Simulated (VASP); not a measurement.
# A few sheets of CuF2 in VASP, part 3 of 3

Aim: model a few sheets of CuF2 by a slab and find how far its highest filled level lies below the vacuum.

VASP 6.6.1; PBEsol, no spin polarisation; plane waves and PAW (Cu, F).

So far. Step 2 (Surface relaxation): The run ended after 3 ionic steps, 0.001 eV below its first step, once the forces on the free atoms met EDIFFG = -0.03. Step 3 (Potential and states of the slab): The vacuum level lies 6.39 eV above the Fermi level at the upper face; both faces agree, as the slab has next to no dipole.

## (5) Slab, other settings

This step: PBEsol, no spin polarisation; plane waves and PAW (Cu, F) (VASP 6.6.1).

The run is repeated with some settings moved, to see what they change.

INCAR

```
SYSTEM = CuF2
PREC = Medium
ENCUT = 400
EDIFF = 1E-06
NELM = 120
ISMEAR = 0
SIGMA = 0.05
LREAL = .FALSE.
ALGO = Fast
GGA = PS
NBANDS = 31
LORBIT = 11
LWAVE = .FALSE.
LCHARG = .FALSE.
KPAR = 2
IDIPOL = 3
LDIPOL = .TRUE.
DIPOL = 0.5 0.5 0.5
LVHAR = .TRUE.
LVACPOTAV = .TRUE.
KSPACING = 0.3
```

POSCAR

```
CuF2
1.0
    3.7470110000      0.0000000000      0.0000000000
    0.0000000000      3.7470110000      0.0000000000
    0.0000000000      0.0000000000     18.6073050000
Cu F
2 4
Direct
    0.0000000000      0.0000000000      0.5964624524
    0.0000000000      0.0000000000      0.4035375476
    0.0000000000      0.5000000000      0.5971081398
    0.5000000000      0.0000000000      0.5971081398
    0.0000000000      0.5000000000      0.4028918602
    0.5000000000      0.0000000000      0.4028918602
```

KPOINTS

```
Automatic mesh
0
Gamma
6 6 1
0 0 0
```

Potentials, in the order of the species: Cu and F (PBE family, release 64).

On the command line:

```
> mpirun -np 2 vasp_std
```

What it wrote:

```text
[banner, memory and clock lines left out]
running    2 mpi-ranks, on    1 nodes
 distrk:  each k-point on    1 cores,    2 groups
 distr:  one band on    1 cores,    1 groups

 POSCAR found type information on POSCAR CuF
 POSCAR found :  2 types and       6 ions
 [... a notice as in an earlier step ...]

 LDA part: xc-table for (Slater+PW92), standard interpolation
 POSCAR, INCAR and KPOINTS ok, starting setup
 FFT: planning ... GRIDC
 FFT: planning ... GRID_SOFT
 FFT: planning ... GRID
 WAVECAR not read
 entering main loop
       N       E                     dE             d eps       ncg     rms          rms(c)
DAV:   1     0.548134990394E+03    0.54813E+03   -0.18400E+04   620   0.120E+03
DAV:   2     0.762927818271E+02   -0.47184E+03   -0.42318E+03   739   0.348E+02
DAV:   3    -0.260187904756E+02   -0.10231E+03   -0.99982E+02   893   0.184E+02
DAV:   4    -0.310199200268E+02   -0.50011E+01   -0.49273E+01   793   0.494E+01
DAV:   5    -0.311256970817E+02   -0.10578E+00   -0.10576E+00   823   0.719E+00    0.159E+01
RMM:   6    -0.254483528854E+02    0.56773E+01   -0.41110E+01   730   0.768E+01    0.879E+00
RMM:   7    -0.244952995163E+02    0.95305E+00   -0.11407E+01   762   0.364E+01    0.337E+00
RMM:   8    -0.245225796161E+02   -0.27280E-01   -0.16421E+00   779   0.579E+00    0.252E+00
RMM:   9    -0.245614748641E+02   -0.38895E-01   -0.10834E+00   739   0.105E+01    0.205E+00
RMM:  10    -0.244587851132E+02    0.10269E+00   -0.26812E-01   780   0.526E+00    0.277E-01
RMM:  11    -0.244659391878E+02   -0.71541E-02   -0.79599E-02   875   0.169E+00    0.198E-01
RMM:  12    -0.244658079769E+02    0.13121E-03   -0.44447E-03   764   0.601E-01    0.135E-01
RMM:  13    -0.244657231318E+02    0.84845E-04   -0.41284E-03   791   0.591E-01    0.667E-02
RMM:  14    -0.244664580609E+02   -0.73493E-03   -0.25339E-03   814   0.403E-01    0.109E-01
RMM:  15    -0.244663532180E+02    0.10484E-03   -0.10668E-03   786   0.259E-01    0.101E-02
RMM:  16    -0.244664771935E+02   -0.12398E-03   -0.37915E-04   861   0.149E-01    0.342E-02
RMM:  17    -0.244665278048E+02   -0.50611E-04   -0.10278E-04   767   0.108E-01    0.195E-02
RMM:  18    -0.244665906838E+02   -0.62879E-04   -0.10215E-04   809   0.714E-02    0.981E-03
RMM:  19    -0.244666518214E+02   -0.61138E-04   -0.12835E-05   721   0.299E-02    0.431E-03
RMM:  20    -0.244666744877E+02   -0.22666E-04   -0.52930E-06   585   0.206E-02    0.133E-03
RMM:  21    -0.244666822292E+02   -0.77415E-05   -0.13704E-06   463   0.980E-03    0.297E-03
RMM:  22    -0.244666888443E+02   -0.66152E-05   -0.63849E-07   457   0.744E-03    0.115E-03
RMM:  23    -0.244666906179E+02   -0.17736E-05   -0.14588E-06   456   0.939E-03    0.225E-03
RMM:  24    -0.244666908875E+02   -0.26964E-06   -0.31533E-07   446   0.816E-03
 [... a notice as in an earlier step ...]

   1 F= -.24466691E+02 E0= -.24461587E+02  d E =-.102071E-01
```

Wall time 44 s (2 MPI ranks of Intel Xeon Platinum 8488C (Sapphire Rapids), shared host); peak memory 0.34 GiB.

From OUTCAR (step 5):

```text
The static configuration has the point symmetry D_4h.

 Found     10 irreducible k-points:

   dimension x,y,z NGX =    18 NGY =   18 NGZ =   96
   dimension x,y,z NGXF=    30 NGYF=   30 NGZF=  150

   NELECT =      50.0000    total number of electrons

 dipolmoment           0.000000      0.000000     -0.000000 electrons x Angstroem

 E-fermi :  -4.5016

 k-point     1 :       0.0000    0.0000    0.0000
  band No.  band energies     occupation
    ...
     22      -6.1058      2.00000
     23      -6.0869      2.00000
     24      -6.0864      2.00000
     25      -6.0594      2.00000
     26      -5.8422      2.00000
     27      -0.9576      0.00000
     28       0.1605      0.00000
     29       1.3486      0.00000
     30       2.2048      0.00000
     31       2.4158      0.00000

 k-point     2 :       0.1667    0.0000    0.0000
  band No.  band energies     occupation
    ...
     22      -5.8904      2.00000
     23      -5.8026      2.00000
     24      -5.7671      2.00000
     25      -5.5889      2.00000
     26      -5.5003      2.00000
     27      -0.4643      0.00000
     28       0.5851      0.00000
     29       1.5531      0.00000
     30       2.4472      0.00000
     31       2.7611      0.00000

  Total       -6.8046946     -6.8046946     -5.1558480      0.0000000      0.0000000      0.0000000
  in kB      -41.7316744    -41.7316744    -31.6196657      0.0000000      0.0000000      0.0000000
  external PRESSURE =     -38.3610049 kB  Pullay stress =       0.0000000 kB

 POSITION                                       TOTAL-FORCE (eV/Angst)
 -----------------------------------------------------------------------------------
      0.00000      0.00000     11.09856        -0.000000     -0.000000     -0.019363
      0.00000      0.00000      7.50875         0.000000     -0.000000      0.019363
      0.00000      1.87351     11.11057        -0.000000     -0.000000     -0.002254
      1.87351      0.00000     11.11057        -0.000000      0.000000     -0.002254
      0.00000      1.87351      7.49673        -0.000000      0.000000      0.002254
      1.87351      0.00000      7.49673        -0.000000      0.000000      0.002254
 -----------------------------------------------------------------------------------
    total drift:                                0.000000      0.000000     -0.000000

  FREE ENERGIE OF THE ION-ELECTRON SYSTEM (eV)
  ---------------------------------------------------
  free  energy   TOTEN  =       -24.4666908875 eV

  energy  without entropy=      -24.4564837769  energy(sigma->0) =      -24.46158733

 vacuum level on the upper side and lower side of the slab         1.890         1.890

[... 8 parts as in an earlier step ...]

[... 5 further parts left out ...]
```

Settings moved on purpose: PREC = Medium. The run ended without an error; the comparison shows what it cost.

Against the run that it repeats, NBANDS also differs.

Side by side:

```tsv
quantity	this run	the run it repeats	difference
energy at zero smearing (eV)	-24.462	-24.458	-0.00369
free energy (TOTEN) (eV)	-24.467	-24.463	-0.00369
Fermi energy (eV)	-4.5016	-4.5011	-5.0e-4
```

The total energy moves by -0.6 meV an atom.

## (6) Results

```
work function of the slab : 6.39 eV
```

**Reading.** The work function is 6.39 eV at both faces. The atoms hardly moved within the symmetry of the start. The slab ran without spin, so its metallic state may be an artefact. The cell in the plane was kept as given and was not relaxed here.

[Lines on the potential files, build, host, timing and source positions are cut from VASP's logs without a mark.]

[Logs are printed without paths, hosts, clocks, repeated set-up lines and the standing remarks that a program may print on its own settings, such as how far it seeks lower states.]

[Hosts, paths, dates, database ids (printed as entryN), source tags and the programs' standing remarks are cut or masked in the printed files.]

[In band tables of VASP the shares of atoms and orbitals are scaled to a sum of 1 inside the atoms' spheres.]

[Runs that stopped without an error message from VASP are left out.]
